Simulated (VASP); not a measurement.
# YSi2Ir2 (I4/mmm) in VASP: single point with PBE

Aim: the single point of YSi2Ir2 with PBE.

All numbers are computed with VASP 6.6.1; they aren't measurements. Logs are shortened: lines on timing, memory, paths and dates and some standing lists are left out, and cuts for length are marked.

### Step 1. The crystal as given

Symmetry: I4/mmm, No. 139, tetragonal system. The conventional cell has a = 4.078 Å, b = 4.078 Å, c = 9.987 Å, α = 90.00°, β = 90.00°, γ = 90.00°. Y (site symmetry 4/mmm) has 8 Si at 3.13 Å and 8 Ir at 3.22 Å as nearest neighbours. Si (site symmetry 4mm) is surrounded by 4 Ir at 2.41 Å and 1 Si at 2.43 Å. Ir (site symmetry -4m2) has 4 Si at 2.41 Å as nearest neighbours.

### Step 2. Single point, PBE

INCAR

```
PREC = Accurate ; ENCUT = 520
EDIFF = 1E-6 ; ISMEAR = 0
SIGMA = 0.1 ; LREAL = F
LASPH = T ; NELM = 100
ALGO = Fast ; ISIF = 2
LWAVE = F ; LCHARG = F
GGA = PE ; NBANDS = 26
```

KPOINTS

```
regular mesh
0
Gamma
  12 12 12
```

POSCAR

```
YSi2Ir2
1.0
   -2.0391132439      2.0391132439      4.9935166395
    2.0391132439     -2.0391132439      4.9935166395
    2.0391132439      2.0391132439     -4.9935166395
Y Si Ir
1 2 2
Direct
    0.0000000000      0.0000000000      0.0000000000
    0.3785791155      0.3785791155      0.0000000000
    0.6214208845      0.6214208845      0.0000000000
    0.7500000000      0.2500000000      0.5000000000
    0.2500000000      0.7500000000      0.5000000000
```

Potentials or basis: VASP PAW PBE potentials, release 64 (Y_sv, Si, Ir).

On the command line:

```console
> cat potpaw_PBE.64/Y_sv/POTCAR potpaw_PBE.64/Si/POTCAR potpaw_PBE.64/Ir/POTCAR > POTCAR
> mpirun -np 1 vasp_std > vasp.out
```

OUTCAR:

```text
PREC = Accurate
   ENCUT = 520
   EDIFF = 1E-6
   ISMEAR = 0
   LREAL = F
   LASPH = T
   NELM = 100
   ISIF = 2
   GGA = PE

 ion  position               nearest neighbor table
   1  0.000  0.000  0.000-   3 3.13   3 3.13   3 3.13   2 3.13   3 3.13   2 3.13   2 3.13   2 3.13
                             5 3.22   4 3.22   5 3.22   4 3.22   4 3.22   4 3.22   5 3.22   5 3.22
   2  0.379  0.379  0.000-   4 2.41   5 2.41   5 2.41   4 2.41   3 2.43   1 3.13   1 3.13   1 3.13
                             1 3.13
   3  0.621  0.621  0.000-   5 2.41   4 2.41   4 2.41   5 2.41   2 2.43   1 3.13   1 3.13   1 3.13
                             1 3.13
   4  0.750  0.250  0.500-   2 2.41   3 2.41   2 2.41   3 2.41   5 2.88   5 2.88   5 2.88   5 2.88
                             1 3.22   1 3.22   1 3.22   1 3.22
   5  0.250  0.750  0.500-   2 2.41   3 2.41   2 2.41   3 2.41   4 2.88   4 2.88   4 2.88   4 2.88
                             1 3.22   1 3.22   1 3.22   1 3.22

  LATTYP: Found a body centered tetragonal cell.
 ALAT       =     4.0782264878
 C/A-ratio  =     2.4488667584

  Lattice vectors:

 A1 = (  -2.0391132439,   2.0391132439,   4.9935166395)
 A2 = (   2.0391132439,  -2.0391132439,   4.9935166395)
 A3 = (   2.0391132439,   2.0391132439,  -4.9935166395)

Analysis of symmetry for initial positions (statically):
=====================================================================
 Subroutine PRICEL returns:
 Original cell was already a primitive cell.

 Routine SETGRP: Setting up the symmetry group for a
 body centered tetragonal supercell.

 Subroutine GETGRP returns: Found 16 space group operations
 (whereof 16 operations were pure point group operations)
 out of a pool of 16 trial point group operations.

The static configuration has the point symmetry D_4h.

Analysis of symmetry for dynamics (positions and initial velocities):
=====================================================================
 Subroutine PRICEL returns:
 Original cell was already a primitive cell.

 Routine SETGRP: Setting up the symmetry group for a
 body centered tetragonal supercell.

 Subroutine GETGRP returns: Found 16 space group operations
 (whereof 16 operations were pure point group operations)
 out of a pool of 16 trial point group operations.

The dynamic configuration has the point symmetry D_4h.

 Subroutine INISYM returns: Found 16 space group operations
 (whereof 16 operations are pure point group operations),
 and found     1 'primitive' translations

----------------------------------------------------------------------------------------

                                     Primitive cell

  volume of cell :      83.0518

  direct lattice vectors                    reciprocal lattice vectors
    -2.039113244  2.039113244  4.993516640     0.000000000  0.245204626  0.100129836
     2.039113244 -2.039113244  4.993516640     0.245204626  0.000000000  0.100129836
     2.039113244  2.039113244 -4.993516640     0.245204626  0.245204626  0.000000000

  length of vectors
     5.766383101  5.766383101  5.766383101     0.264860893  0.264860893  0.346771707

  position of ions in fractional coordinates (direct lattice)
     0.000000000  0.000000000  0.000000000
     0.378579116  0.378579116  0.000000000
     0.621420884  0.621420884  0.000000000
     0.750000000  0.250000000  0.500000000
     0.250000000  0.750000000  0.500000000

  ion indices of the primitive-cell ions
   primitive index   ion index
                 1           1
                 2           2
                 3           3
                 4           4
                 5           5

----------------------------------------------------------------------------------------

 KPOINTS: regular mesh

Automatic generation of k-mesh.
 Grid dimensions read from file:
 generate k-points for:   12   12   12

 Generating k-lattice:

  Cartesian coordinates                     Fractional coordinates (reciprocal lattice)
     0.000000000  0.020433719  0.008344153     0.083333333  0.000000000  0.000000000
     0.020433719  0.000000000  0.008344153     0.000000000  0.083333333  0.000000000
     0.020433719  0.020433719  0.000000000     0.000000000  0.000000000  0.083333333

  Length of vectors
     0.022071741  0.022071741  0.028897642

  Shift w.r.t. Gamma in fractional coordinates (k-lattice)
     0.000000000  0.000000000  0.000000000

 Subroutine IBZKPT returns following result:
 ===========================================

 Found    163 irreducible k-points:

 Following reciprocal coordinates:
            Coordinates               Weight
  0.000000  0.000000  0.000000      1.000000
  0.083333 -0.000000  0.000000      8.000000
  0.166667  0.000000 -0.000000      8.000000
  0.250000 -0.000000  0.000000      8.000000
  0.333333 -0.000000  0.000000      8.000000
  0.416667 -0.000000  0.000000      8.000000
[... 16 lines left out ...]
  0.500000  0.166667  0.000000     16.000000
 -0.416667  0.166667 -0.000000     16.000000
 [... further k-points ...]
   k-points           NKPTS =    163   k-points in BZ     NKDIM =    163   number of bands    NBANDS=     26
   number of dos      NEDOS =    301   number of ions     NIONS =      5
   total plane-waves  NPLWV = 110592
   dimension x,y,z NGX =    48 NGY =   48 NGZ =   48
   dimension x,y,z NGXF=    96 NGYF=   96 NGZF=   96
   ions per type =               1   2   2
   NGX,Y,Z   is equivalent  to a cutoff of  13.84, 13.84, 13.84 a.u.
   NGXF,Y,Z  is equivalent  to a cutoff of  27.68, 27.68, 27.68 a.u.
 SYSTEM =  unknown system
   PREC   = accura    normal or accurate (medium, high low for compatibility)
   ISTART =      0    job   : 0-new  1-cont  2-samecut
   ICHARG =      2    charge: 1-file 2-atom 10-const
   ISPIN  =      1    spin polarized calculation?
   LNONCOLLINEAR =      F non collinear calculations
   LSORBIT =      F    spin-orbit coupling
   LASPH  =      T    aspherical Exc in radial PAW
   ENCUT  =  520.0 eV  38.22 Ry    6.18 a.u.  10.72 10.72 10.72*2*pi/ulx,y,z
   NELM   =    100;   NELMIN=  2; NELMDL= -5     # of ELM steps
   EDIFF  = 0.1E-05   stopping-criterion for ELM
   LREAL  =      F    real-space projection
   EDIFFG = 0.1E-04   stopping-criterion for IOM
   NSW    =      0    number of steps for IOM
   IBRION =     -1    ionic relax: 0-MD 1-quasi-New 2-CG
   NFREE  =      0    steps in history (QN), initial steepest desc. (CG)
   ISIF   =      2    stress and relaxation
   ISYM   =      2    0-nonsym 1-usesym 2-fastsym
   POTIM  = 0.5000    time-step for ionic-motion
   TEBEG  =    0.0;   TEEND  =   0.0 temperature during run
   PSTRESS=    0.0 pullay stress
   NELECT =      37.0000    total number of electrons
   NUPDOWN=      -1.0000    fix difference up-down
   EMIN   =  10.00;   EMAX   =-10.00  energy-range for DOS
   EFERMI =   0.00;   METHOD = LEGACY
   ISMEAR =     0;   SIGMA  =   0.10  broadening in eV -4-tet -1-fermi 0-gaus
   EFERMI_NEDOS =   21; number of points for ismear=-14 and -15
   IALGO  =     68    algorithm
   IMIX   =      4    mixing-type and parameters
     AMIX     =   0.40;   BMIX     =  1.00
     AMIX_MAG =   1.60;   BMIX_MAG =  1.00
  volume/ion in A,a.u.               =      16.61       112.09
  Fermi-wavevector in a.u.,A,eV,Ry     =   1.250333  2.362787 21.270430  1.563332
  Thomas-Fermi vector in A             =   2.384332
   LORBIT       =      0    0 simple, 1 ext, 2 COOP (PROOUT), +10 PAW based schemes
   GGA     = PE    functional components
   LHFCALC =     F    Hartree Fock is set to
   AEXX    =    0.0000 exact exchange contribution
   IVDW    =     0    specifies the selected vdW correction
   LEPSILON=     F    determine dielectric tensor
   LRPA    =     F    only Hartree local field effects (RPA)
 non-spin polarized calculation
 RMM-DIIS sequential band-by-band and
 Gauss-broadening in eV      SIGMA  =   0.10
  energy-cutoff  :      520.00
  volume of cell :       83.05
 maximum number of plane-waves:      2255
 NGX is ok and might be reduce to    48
   NGX = 21   NGY = 21   NGZ = 21

 number of electron      37.0000000 magnetization

 Free energy of the ion-electron system (eV)
  ---------------------------------------------------
  ext. energy  EPLUGINS =         0.00000000
  ---------------------------------------------------
  free energy    TOTEN  =       -40.43397465 eV

  energy without entropy =      -40.42498304  energy(sigma->0) =      -40.42947884

 E-fermi :   8.2254     XC(G=0): -11.8307

 val. band max:        8.2106169169   @ k =  -0.1667   0.4167   0.0833
 cond. band min:       8.2283981899   @ k =  -0.3333   0.5000   0.0833
 fundamental gap:      0.0177812730
 Fermi energy:         8.2253772261

 k-point     1 :       0.0000    0.0000    0.0000
  band No.  band energies     occupation
      1     -34.3982      2.00000
      2     -14.4082      2.00000
      3     -14.3971      2.00000
      4     -14.3971      2.00000
      5      -3.5381      2.00000
      6      -0.3049      2.00000
[... 18 lines left out ...]
     25      12.2551      0.00000
     26      12.6180      0.00000

 k-point     2 :       0.0833   -0.0000    0.0000
  band No.  band energies     occupation
      1     -34.3979      2.00000
      2     -14.4080      2.00000
      3     -14.4049      2.00000
      4     -14.3962      2.00000
      5      -3.4574      2.00000
      6      -0.3049      2.00000
[... 18 lines left out ...]
     25      12.5769      0.00000
     26      13.7350      0.00000

 k-point     3 :       0.1667    0.0000   -0.0000
  band No.  band energies     occupation
      1     -34.3970      2.00000
      2     -14.4261      2.00000
      3     -14.4072      2.00000
      4     -14.3937      2.00000
      5      -3.2234      2.00000
      6      -0.3097      2.00000
[... 572 lines left out ...]
 k-point    23 :       0.5000    0.1667    0.0000
  band No.  band energies     occupation
      1     -34.3923      2.00000
      2     -14.5048      2.00000
      3     -14.4096      2.00000
      4     -14.4007      2.00000
      5      -1.7152      2.00000
      6      -0.5016      2.00000
[... 18 lines left out ...]
     25      12.9180      0.00000
     26      13.2765      0.00000

 k-point    24 :      -0.4167    0.1667   -0.0000
  band No.  band energies     occupation
      1     -34.3926      2.00000
      2     -14.4978      2.00000
      3     -14.4108      2.00000
      4     -14.4001      2.00000
      5      -1.9621      2.00000
      6      -0.2735      2.00000
[... 18 lines left out ...]
     25      12.9202      0.00000
     26      13.0943      0.00000

 [... further k-points ...]

------------------------ aborting loop because EDIFF is reached ----------------------------------------

  FORCE on cell =-STRESS in cart. coord.  units (eV):
  Direction    XX          YY          ZZ          XY          YZ          ZX
  --------------------------------------------------------------------------------------
  -------------------------------------------------------------------------------------
  Total        0.1440360      0.1440360      0.0039761      0.0000000     -0.0000000      0.0000000
  in kB        2.7786403      2.7786403      0.0767032      0.0000000     -0.0000000      0.0000000
  external PRESSURE =       1.8779946 kB  Pullay stress =       0.0000000 kB

 VOLUME and BASIS-vectors are now :
 -----------------------------------------------------------------------------
  energy-cutoff  :      520.00
  volume of cell :       83.05
      direct lattice vectors                 reciprocal lattice vectors
    -2.039113244  2.039113244  4.993516640     0.000000000  0.245204626  0.100129836
     2.039113244 -2.039113244  4.993516640     0.245204626  0.000000000  0.100129836
     2.039113244  2.039113244 -4.993516640     0.245204626  0.245204626  0.000000000

 POSITION                                       TOTAL-FORCE (eV/Angst)
 -----------------------------------------------------------------------------------
      0.00000      0.00000      0.00000         0.000000      0.000000     -0.000000
      0.00000      0.00000      3.78088        -0.000000     -0.000000      0.045090
      0.00000      0.00000      6.20615         0.000000      0.000000     -0.045090
      0.00000      2.03911      2.49676         0.000000      0.000000     -0.000000
      2.03911      0.00000      2.49676         0.000000      0.000000     -0.000000
 -----------------------------------------------------------------------------------
    total drift:                                0.000000     -0.000000      0.000000

  FREE ENERGIE OF THE ION-ELECTRON SYSTEM (eV)
  ---------------------------------------------------
  free  energy   TOTEN  =       -40.4339746467 eV

  energy  without entropy=      -40.4249830378  energy(sigma->0) =      -40.42947884
```

It took 15 min on 1 thread of Intel Xeon Platinum 8559C (Emerald Rapids), shared host; peak memory 0.62 GiB.

Results:

```yaml
Free_energy: -40.4340 eV
Pressure: 0.2 GPa
Largest_force: 0.045 eV/Å
Band_gap_on_the_k_mesh: none (metal or under the smearing width)
```

Forces in eV/Å, atoms in the order of the input:
```
Y    0.000  0.000  0.000
Si   0.000  0.000  0.045
Si   0.000  0.000 -0.045
Ir   0.000  0.000  0.000
Ir   0.000  0.000  0.000
```

Stress tensor (GPa, compression positive):
```
0.28 0.00 0.00
0.00 0.28 0.00
0.00 0.00 0.01
```
